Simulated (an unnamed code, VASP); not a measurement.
# Cross-check of AlP between VASP and the unnamed code

One calculation is typed for both programs; each brings its own data sets. How far apart do they land? The cell is taken from a series of runs on this material, whose earlier steps may have relaxed, scaled, displaced or heated it; both programs get it as it stands.

Method: plane waves, with VASP 6.6.1 beside it; PBE, in the unnamed code.

## 1. Set-up

It takes space group F-43m (No. 216, cubic). Conventional cell: a = 5.508 Å, b = 5.508 Å, c = 5.508 Å, α = 90.00°, β = 90.00°, γ = 90.00°. Al has 4 P at 2.38 Å nearest. Nearest to P lie 4 Al at 2.38 Å. Farther neighbours are not listed.

Coordinates:

```xyz
2
Lattice="0.0000 2.7539 2.7539 2.7539 0.0000 2.7539 2.7539 2.7539 0.0000" Properties=species:S:1:pos:R:3 pbc="T T T"
Al    0.0000    0.0000    0.0000
P     1.3769    1.3769    1.3769
```

## 2. VASP: zone-centre phonons, PBE

Second derivatives magnify differences that forces hide, and they need a tight electronic threshold.

Lines of VASP's logs that name or quote its potential files are left out.

Input file INCAR:

```
SYSTEM = AlP
PREC = Accurate
ENCUT = 500
EDIFF = 1E-08
NELM = 120
ISMEAR = 0
SIGMA = 0.01
LREAL = .FALSE.
ALGO = Normal
GGA = PE
NBANDS = 10
LORBIT = 11
LWAVE = .FALSE.
LCHARG = .FALSE.
ISIF = 2
IBRION = 8
LEPSILON = .TRUE.
LASPH = .TRUE.
GGA_COMPAT = .FALSE.
EFERMI = MIDGAP
KPAR = 2
```

Input file POSCAR:

```
AlP
1.0
    0.0000000000      2.7538855112      2.7538855112
    2.7538855112      0.0000000000      2.7538855112
    2.7538855112      2.7538855112      0.0000000000
Al P
1 1
Direct
    0.0000000000      0.0000000000      0.0000000000
    0.2500000000      0.2500000000      0.2500000000
```

Input file KPOINTS:

```
Automatic mesh
0
Gamma
8 8 8
0 0 0
```

PAW data sets: Al and P (PBE family, release 64).

The run is started by

```
$ mpirun -np 2 vasp_std
```

Numbers of over 12 decimals in the logs are rounded to 6 here.

Log:

```text
[banner, memory and clock lines left out]
running    2 mpi-ranks, on    1 nodes
 distrk:  each k-point on    1 cores,    2 groups
 distr:  one band on    1 cores,    1 groups

 POSCAR found type information on POSCAR AlP
 POSCAR found :  2 types and       2 ions
 LDA part: xc-table for (Slater+PW92), standard interpolation
 POSCAR, INCAR and KPOINTS ok, starting setup
 FFT: planning ... GRIDC
 FFT: planning ... GRID_SOFT
 FFT: planning ... GRID
 WAVECAR not read
 entering main loop
       N       E                     dE             d eps       ncg     rms          rms(c)
DAV:   1     0.107863835721E+02    0.10786E+02   -0.29652E+03   588   0.580E+02
DAV:   2    -0.990739806978E+01   -0.20694E+02   -0.19349E+02   780   0.900E+01
DAV:   3    -0.107120426119E+02   -0.80464E+00   -0.80377E+00   750   0.180E+01
DAV:   4    -0.107182784684E+02   -0.62359E-02   -0.62352E-02   720   0.190E+00
DAV:   5    -0.107183863716E+02   -0.10790E-03   -0.10790E-03   718   0.232E-01    0.441E+00
DAV:   6    -0.104162091090E+02    0.30218E+00   -0.65710E-01   622   0.320E+00    0.279E+00
DAV:   7    -0.103762189850E+02    0.39990E-01   -0.21597E-01   722   0.202E+00    0.142E+00
DAV:   8    -0.103766563705E+02   -0.43739E-03   -0.15232E-02   662   0.648E-01    0.238E-01
DAV:   9    -0.103765916258E+02    0.64745E-04   -0.70343E-04   654   0.157E-01    0.998E-02
DAV:  10    -0.103767667806E+02   -0.17515E-03   -0.27889E-04   636   0.952E-02    0.156E-02
DAV:  11    -0.103767681179E+02   -0.13373E-05   -0.30298E-05   772   0.248E-02    0.882E-03
DAV:  12    -0.103767688581E+02   -0.74016E-06   -0.14417E-06   652   0.799E-03    0.464E-03
DAV:  13    -0.103767692218E+02   -0.36371E-06   -0.70740E-07   628   0.412E-03    0.188E-03
DAV:  14    -0.103767691806E+02    0.41186E-07   -0.23359E-08   686   0.886E-04    0.125E-03
DAV:  15    -0.103767691587E+02    0.21908E-07   -0.39919E-09   346   0.337E-04    0.370E-04
DAV:  16    -0.103767691530E+02    0.56804E-08   -0.85778E-10   306   0.163E-04
   1 F= -.10376769E+02 E0= -.10376769E+02  d E =0.000000E+00
 Linear response reoptimize wavefunctions to high precision
DAV:   1    -0.103767691533E+02   -0.29587E-09   -0.10567E-10   384   0.666E-05
DAV:   2    -0.103767691533E+02    0.14609E-10   -0.13513E-11   302   0.272E-05
 Linear response G [H, r] |phi>, progress :
  Direction:   1
       N       E                     dE             d eps       ncg     rms
RMM:   1    -0.444771672021E+02   -0.44477E+02   -0.32061E+01  1480   0.442E+01
RMM:   2    -0.325070608800E+02    0.11970E+02   -0.42189E+00   963   0.123E+01
RMM:   3    -0.324946399111E+02    0.12421E-01   -0.10340E-01   967   0.216E+00
RMM:   4    -0.324953939933E+02   -0.75408E-03   -0.10717E-03  1004   0.354E-01
RMM:   5    -0.324955353109E+02   -0.14132E-03    0.16846E-04  1003   0.663E-02
RMM:   6    -0.324955600981E+02   -0.24787E-04    0.31442E-05  1033   0.147E-02
RMM:   7    -0.324955632165E+02   -0.31184E-05    0.96842E-06  1038   0.347E-03
RMM:   8    -0.324955638031E+02   -0.58658E-06    0.16005E-05  1098   0.999E-04
RMM:   9    -0.324955638282E+02   -0.25148E-07    0.44934E-06   952   0.380E-04
RMM:  10    -0.324955636690E+02    0.15922E-06   -0.79209E-06   718   0.226E-04
RMM:  11    -0.324955636675E+02    0.15261E-08    0.26280E-07   536   0.189E-04
RMM:  12    -0.324955636676E+02   -0.10129E-09   -0.60671E-06   463   0.184E-04
RMM:  13    -0.324955636676E+02   -0.29701E-11   -0.58841E-06   375   0.184E-04
RMM:  14    -0.324955636676E+02   -0.62954E-11   -0.59646E-06   328   0.184E-04
 Linear response G [H, r] |phi>, progress :
  Direction:   2
       N       E                     dE             d eps       ncg     rms
RMM:   1    -0.435699147918E+02   -0.43570E+02   -0.53026E+01  1456   0.428E+01
RMM:   2    -0.334175991278E+02    0.10152E+02   -0.32907E+00   959   0.115E+01
RMM:   3    -0.334274738671E+02   -0.98747E-02   -0.76484E-02   963   0.195E+00
RMM:   4    -0.334285504142E+02   -0.10765E-02   -0.79513E-04  1004   0.327E-01
RMM:   5    -0.334286837255E+02   -0.13331E-03    0.17627E-04  1006   0.619E-02
RMM:   6    -0.334287078727E+02   -0.24147E-04    0.31653E-05  1046   0.136E-02
RMM:   7    -0.334287109047E+02   -0.30319E-05    0.11365E-05  1024   0.321E-03
RMM:   8    -0.334287114561E+02   -0.55140E-06    0.21600E-05  1107   0.907E-04
RMM:   9    -0.334287115233E+02   -0.67229E-07    0.19759E-05   943   0.342E-04
RMM:  10    -0.334287115468E+02   -0.23522E-07    0.71441E-07   708   0.202E-04
RMM:  11    -0.334287115470E+02   -0.19291E-09    0.67607E-06   565   0.171E-04
RMM:  12    -0.334287115470E+02    0.33673E-10   -0.36912E-06   471   0.165E-04
RMM:  13    -0.334287115469E+02    0.29864E-10   -0.29102E-06   377   0.165E-04
RMM:  14    -0.334287115468E+02    0.16448E-09   -0.27859E-06   338   0.165E-04
 Linear response G [H, r] |phi>, progress :
  Direction:   3
       N       E                     dE             d eps       ncg     rms
RMM:   1    -0.244644234701E+02   -0.24464E+02    0.13993E+02  1403   0.419E+01
[...]
RMM:  12    -0.208092962591E+02    0.13349E-09    0.94400E-06   451   0.126E-04
RMM:  13    -0.208092962592E+02   -0.11893E-09    0.93154E-06   336   0.126E-04
RMM:  14    -0.208092962592E+02   -0.47322E-11    0.94329E-06   293   0.126E-04
 Linear response to external field (no local field effect), progress :
  Direction:   1
[...]
RMM:   7    -0.933017955876E+00   -0.13172E-02   -0.29189E-05  3090   0.330E-02    0.550E-03
RMM:   8    -0.933049703368E+00   -0.31747E-04   -0.89800E-07  3346   0.415E-03    0.810E-04
RMM:   9    -0.933101072978E+00   -0.51370E-04   -0.23163E-07  3175   0.257E-03    0.112E-03
RMM:  10    -0.933096980029E+00    0.40929E-05    0.18099E-08  3398   0.493E-04    0.332E-04
RMM:  11    -0.933094562943E+00    0.24171E-05    0.76491E-08  3188   0.208E-04    0.519E-05
RMM:  12    -0.933096318208E+00   -0.17553E-05    0.11715E-07  2460   0.565E-05    0.513E-06
 change of polarisation eV/A/(eV/A) component  1 :     1.698     0.521     0.291
 dielectric tensor                  component  1 :     8.355     2.258     1.259
 Linear response to external field, progress :
  Direction:   2
       N       E                     dE             d eps       ncg     rms          rms(c)
RMM:   1    -0.894920939242E+00   -0.89492E+00   -0.36972E+00  4318   0.332E+00
RMM:   2    -0.922073606878E+00   -0.27153E-01   -0.13938E-02  3103   0.680E-01    0.146E+00
RMM:   3    -0.873533978853E+00    0.48540E-01   -0.43042E-02  3066   0.933E-01    0.779E-01
RMM:   4    -0.905112460936E+00   -0.31578E-01   -0.29435E-02  3126   0.816E-01    0.231E-01
RMM:   5    -0.931502492913E+00   -0.26390E-01   -0.14168E-03  3073   0.243E-01    0.593E-02
RMM:   6    -0.931700753410E+00   -0.19826E-03   -0.47763E-05  3224   0.371E-02    0.381E-02
RMM:   7    -0.933018553647E+00   -0.13178E-02   -0.29176E-05  3085   0.330E-02    0.548E-03
RMM:   8    -0.933050028578E+00   -0.31475E-04   -0.89512E-07  3346   0.415E-03    0.808E-04
RMM:   9    -0.933101178272E+00   -0.51150E-04   -0.22662E-07  3160   0.257E-03    0.112E-03
RMM:  10    -0.933097125902E+00    0.40524E-05    0.59395E-08  3397   0.492E-04    0.330E-04
RMM:  11    -0.933094722852E+00    0.24030E-05    0.84219E-08  3175   0.208E-04    0.520E-05
RMM:  12    -0.933096477288E+00   -0.17544E-05   -0.65040E-08  2473   0.560E-05    0.509E-06
 change of polarisation eV/A/(eV/A) component  2 :     0.496     1.698     0.276
 dielectric tensor                  component  2 :     2.149     8.355     1.196
 Linear response to external field, progress :
  Direction:   3
       N       E                     dE             d eps       ncg     rms          rms(c)
RMM:   1    -0.894908694811E+00   -0.89491E+00   -0.36971E+00  4314   0.332E+00
RMM:   2    -0.922073353121E+00   -0.27165E-01   -0.13948E-02  3103   0.681E-01    0.146E+00
RMM:   3    -0.873534317244E+00    0.48539E-01   -0.43050E-02  3066   0.933E-01    0.779E-01
RMM:   4    -0.905112968331E+00   -0.31579E-01   -0.29441E-02  3126   0.816E-01    0.231E-01
RMM:   5    -0.931503597460E+00   -0.26391E-01   -0.14169E-03  3075   0.243E-01    0.594E-02
RMM:   6    -0.931700724893E+00   -0.19713E-03   -0.47811E-05  3224   0.371E-02    0.381E-02
RMM:   7    -0.933018410879E+00   -0.13177E-02   -0.29213E-05  3090   0.330E-02    0.549E-03
RMM:   8    -0.933049988152E+00   -0.31577E-04   -0.90527E-07  3343   0.415E-03    0.809E-04
RMM:   9    -0.933101201501E+00   -0.51213E-04   -0.25306E-07  3172   0.257E-03    0.112E-03
RMM:  10    -0.933097135221E+00    0.40663E-05   -0.61770E-08  3407   0.493E-04    0.331E-04
RMM:  11    -0.933094736471E+00    0.23988E-05   -0.96342E-08  3174   0.208E-04    0.519E-05
RMM:  12    -0.933096485580E+00   -0.17491E-05    0.64086E-08  2474   0.565E-05    0.514E-06
 change of polarisation eV/A/(eV/A) component  3 :     0.395     0.417     1.698
 dielectric tensor                  component  3 :     1.710     1.807     8.355
 Linear response DOF=           2
 Linear response progress:
  Degree of freedom:   1/  2
       N       E                     dE             d eps       ncg     rms          rms(c)
RMM:   1    -0.707098470626E-02   -0.70710E-02   -0.29348E-04  4585   0.573E-01
RMM:   2    -0.589540634381E-02    0.11756E-02   -0.40905E-04  2958   0.140E-01    0.635E-02
RMM:   3    -0.582609090409E-02    0.69315E-04    0.12532E-06  3098   0.342E-02    0.386E-02
RMM:   4    -0.578952741079E-02    0.36563E-04    0.17132E-05  2953   0.333E-02    0.576E-03
RMM:   5    -0.577603634991E-02    0.13491E-04    0.25543E-06  3128   0.832E-03    0.107E-03
RMM:   6    -0.577169406254E-02    0.43423E-05    0.96704E-07  3185   0.180E-03    0.583E-04
RMM:   7    -0.576950928440E-02    0.21848E-05    0.97061E-07  3132   0.777E-04    0.131E-04
RMM:   8    -0.576937613449E-02    0.13315E-06   -0.29094E-08  3209   0.225E-04    0.406E-05
RMM:   9    -0.576940345785E-02   -0.27323E-07    0.92216E-08  3244   0.723E-05    0.102E-05
RMM:  10    -0.576938858826E-02    0.14870E-07    0.38067E-08  3334   0.208E-05    0.446E-06
RMM:  11    -0.576938718783E-02    0.14004E-08    0.72949E-08  3335   0.813E-06    0.752E-07
 first order change of Fermi-energy  -0.91051E+00
 force on displaced ion       1 direction 1 :  -9.614   0.000   0.000
 Born effective charge ion    1 direction 1 :   2.239   0.000   0.000
 Linear response progress:
  Degree of freedom:   2/  2
       N       E                     dE             d eps       ncg     rms          rms(c)
RMM:   1    -0.497320911517E-01   -0.49732E-01    0.44835E-02  4422   0.146E+00
RMM:   2    -0.486784586785E-01    0.10536E-02   -0.64448E-04  2968   0.210E-01    0.111E-01
RMM:   3    -0.490230109095E-01   -0.34455E-03   -0.87478E-05  3029   0.573E-02    0.601E-02
RMM:   4    -0.495494810670E-01   -0.52647E-03   -0.82919E-05  3029   0.453E-02    0.143E-02
RMM:   5    -0.495652380338E-01   -0.15757E-04   -0.17949E-06  3147   0.143E-02    0.625E-03
RMM:   6    -0.495650733728E-01    0.16466E-06    0.12398E-07  3226   0.183E-03    0.526E-03
RMM:   7    -0.495659374993E-01   -0.86413E-06    0.89907E-08  3121   0.158E-03    0.371E-04
RMM:   8    -0.495652980130E-01    0.63949E-06    0.73978E-08  3265   0.207E-04    0.178E-04
RMM:   9    -0.495650482970E-01    0.24972E-06    0.11661E-07  3191   0.124E-04    0.592E-05
RMM:  10    -0.495651797554E-01   -0.13146E-06    0.10287E-07  3382   0.277E-05    0.109E-05
RMM:  11    -0.495651998628E-01   -0.20107E-07    0.80495E-08  3330   0.176E-05    0.161E-06
RMM:  12    -0.495651992439E-01    0.61891E-09    0.10285E-07  3114   0.122E-05    0.136E-06
RMM:  13    -0.495651995261E-01   -0.28216E-09    0.92607E-08  1917   0.115E-05    0.326E-07
 first order change of Fermi-energy   0.91087E+00
 force on displaced ion       2 direction 1 :  -9.622   0.000   0.000
 Born effective charge ion    2 direction 1 :  -2.286   0.000   0.000
 Born effective charges drift removed
 Linear response finished
```

Parts of OUTCAR (step 2):

```text
ion  position               nearest neighbor table
   1  0.000  0.000  0.000-   2 2.38   2 2.38   2 2.38   2 2.38
   2  0.250  0.250  0.250-   1 2.38   1 2.38   1 2.38   1 2.38

  LATTYP: Found a face centered cubic cell.
 ALAT       =     5.5077710224

 Subroutine GETGRP returns: Found 24 space group operations
 (whereof 24 operations were pure point group operations)

The static configuration has the point symmetry T_d .

 Found     29 irreducible k-points:

   k-points           NKPTS =     29   k-points in BZ     NKDIM =     29   number of bands    NBANDS=     10

   dimension x,y,z NGX =    28 NGY =   28 NGZ =   28
   dimension x,y,z NGXF=    56 NGYF=   56 NGZF=   56

   ENCUT  =  500.0 eV  36.75 Ry    6.06 a.u.   7.10  7.10  7.10*2*pi/ulx,y,z

   NELECT =       8.0000    total number of electrons

 k-points in reciprocal lattice and weights: Automatic mesh
   0.00000000  0.00000000  0.00000000       0.002
   0.12500000  0.00000000  0.00000000       0.016
   0.25000000  0.00000000  0.00000000       0.016
   0.37500000  0.00000000  0.00000000       0.016
   0.50000000  0.00000000  0.00000000       0.008
   0.12500000  0.12500000  0.00000000       0.012
   0.25000000  0.12500000  0.00000000       0.047
   0.37500000  0.12500000  0.00000000       0.047
   0.50000000  0.12500000  0.00000000       0.047
[...]
-0.37500000  0.50000000  0.12500000       0.023
  -0.25000000  0.50000000  0.25000000       0.012

 average (electrostatic) potential at core
       1 -75.3385       2 -82.8230

  Total       -0.0248811     -0.0248811     -0.0248811      0.0000000     -0.0000000     -0.0000000
  in kB       -0.9543621     -0.9543621     -0.9543621      0.0000000     -0.0000000     -0.0000000
  external PRESSURE =      -0.9543621 kB  Pullay stress =       0.0000000 kB

  energy-cutoff  :      500.00
  volume of cell :       41.77
      direct lattice vectors                 reciprocal lattice vectors
     0.000000000  2.753885511  2.753885511    -0.181561651  0.181561651  0.181561651
     2.753885511  0.000000000  2.753885511     0.181561651 -0.181561651  0.181561651
     2.753885511  2.753885511  0.000000000     0.181561651  0.181561651 -0.181561651

 POSITION                                       TOTAL-FORCE (eV/Angst)
 -----------------------------------------------------------------------------------
      0.00000      0.00000      0.00000         0.000000      0.000000      0.000000
      1.37694      1.37694      1.37694        -0.000000     -0.000000     -0.000000
 -----------------------------------------------------------------------------------
    total drift:                               -0.000000     -0.000000     -0.000000

 MACROSCOPIC STATIC DIELECTRIC TENSOR (including local field effects in DFT)
 ------------------------------------------------------
           8.355299     0.000000     0.000000
           0.000000     8.355299     0.000000
          -0.000000    -0.000000     8.355299
 ------------------------------------------------------

 PIEZOELECTRIC TENSOR (including local field effects)  for field in x, y, z        (C/m^2)
          XX          YY          ZZ          XY          YZ          ZX
  --------------------------------------------------------------------------------
  x     0.00000    -0.00000    -0.00000     0.00000    -0.68599     0.00000
  y     0.00000     0.00000     0.00000     0.00000     0.00000    -0.68599
  z     0.00000     0.00000     0.00000    -0.68599     0.00000     0.00000

 BORN EFFECTIVE CHARGES (including local field effects) (in |e|, cummulative output)
 ---------------------------------------------------------------------------------
 ion    1
    1     2.26068     0.00000    -0.00000
    2    -0.00000     2.26068    -0.00000
    3    -0.00000     0.00000     2.26068
 ion    2
    1    -2.26068    -0.00000     0.00000
    2     0.00000    -2.26068     0.00000
    3     0.00000    -0.00000    -2.26068

 Eigenvectors and eigenvalues of the dynamical matrix
 ----------------------------------------------------

   1 f  =   12.767397 THz    80.219920 2PiTHz  425.874516 cm-1    52.801687 meV
             X         Y         Z           dx          dy          dz
      0.000000  0.000000  0.000000    -0.730926   -0.000000    0.000000
      1.376943  1.376943  1.376943     0.682456   -0.000000    0.000000

   2 f  =   12.767397 THz    80.219920 2PiTHz  425.874516 cm-1    52.801687 meV
             X         Y         Z           dx          dy          dz
      0.000000  0.000000  0.000000     0.000000   -0.730926    0.000000
      1.376943  1.376943  1.376943    -0.000000    0.682456   -0.000000

   3 f  =   12.767397 THz    80.219920 2PiTHz  425.874516 cm-1    52.801687 meV
             X         Y         Z           dx          dy          dz
      0.000000  0.000000  0.000000     0.000000    0.000000    0.730926
      1.376943  1.376943  1.376943     0.000000   -0.000000   -0.682456

   4 f/i=    0.002506 THz     0.015744 2PiTHz    0.083582 cm-1     0.010363 meV
             X         Y         Z           dx          dy          dz
      0.000000  0.000000  0.000000     0.031060    0.353164   -0.583144
      1.376943  1.376943  1.376943     0.033266    0.378247   -0.624560

   5 f/i=    0.002506 THz     0.015744 2PiTHz    0.083582 cm-1     0.010363 meV
             X         Y         Z           dx          dy          dz
      0.000000  0.000000  0.000000     0.642068   -0.211402   -0.093831
      1.376943  1.376943  1.376943     0.687670   -0.226416   -0.100495

   6 f/i=    0.002506 THz     0.015744 2PiTHz    0.083582 cm-1     0.010363 meV
             X         Y         Z           dx          dy          dz
      0.000000  0.000000  0.000000     0.229195    0.544363    0.341885
      1.376943  1.376943  1.376943     0.245473    0.583025    0.366167

 MACROSCOPIC STATIC DIELECTRIC TENSOR IONIC CONTRIBUTION
 ------------------------------------------------------
           2.301958     0.000000     0.000000
           0.000000     2.301958    -0.000000
           0.000000    -0.000000     2.301958
 ------------------------------------------------------

 ELASTIC MODULI CONTR FROM IONIC RELAXATION (kBar)
 Direction    XX          YY          ZZ          XY          YZ          ZX
 --------------------------------------------------------------------------------
 XX          -0.0000     -0.0000     -0.0000      0.0000      0.0000     -0.0000
 YY          -0.0000     -0.0000     -0.0000      0.0000      0.0000     -0.0000
 ZZ          -0.0000     -0.0000     -0.0000      0.0000      0.0000     -0.0000
 XY           0.0000      0.0000      0.0000   -216.7108     -0.0000      0.0000
 YZ           0.0000      0.0000      0.0000     -0.0000   -216.7108     -0.0000
 ZX          -0.0000     -0.0000     -0.0000      0.0000     -0.0000   -216.7108
 --------------------------------------------------------------------------------

 PIEZOELECTRIC TENSOR IONIC CONTR  for field in x, y, z        (C/m^2)
          XX          YY          ZZ          XY          YZ          ZX
  --------------------------------------------------------------------------------
  x    -0.00000    -0.00000    -0.00000     0.00000     0.66460     0.00000
  y     0.00000     0.00000     0.00000    -0.00000     0.00000     0.66460
  z    -0.00000    -0.00000    -0.00000     0.66460     0.00000    -0.00000
```

[end of part 1 of 2]

[Lines on the potential files, build, host, timing and source positions are cut from VASP's logs without a mark.]

[Logs are printed without paths, hosts, clocks, repeated set-up lines and the standing remarks that a program may print on its own settings, such as how far it seeks lower states.]

[Hosts, paths, dates, database ids (printed as entryN), source tags and the programs' standing remarks are cut or masked in the printed files.]

[VASP runs that did not converge can be left out without a line of their own.]
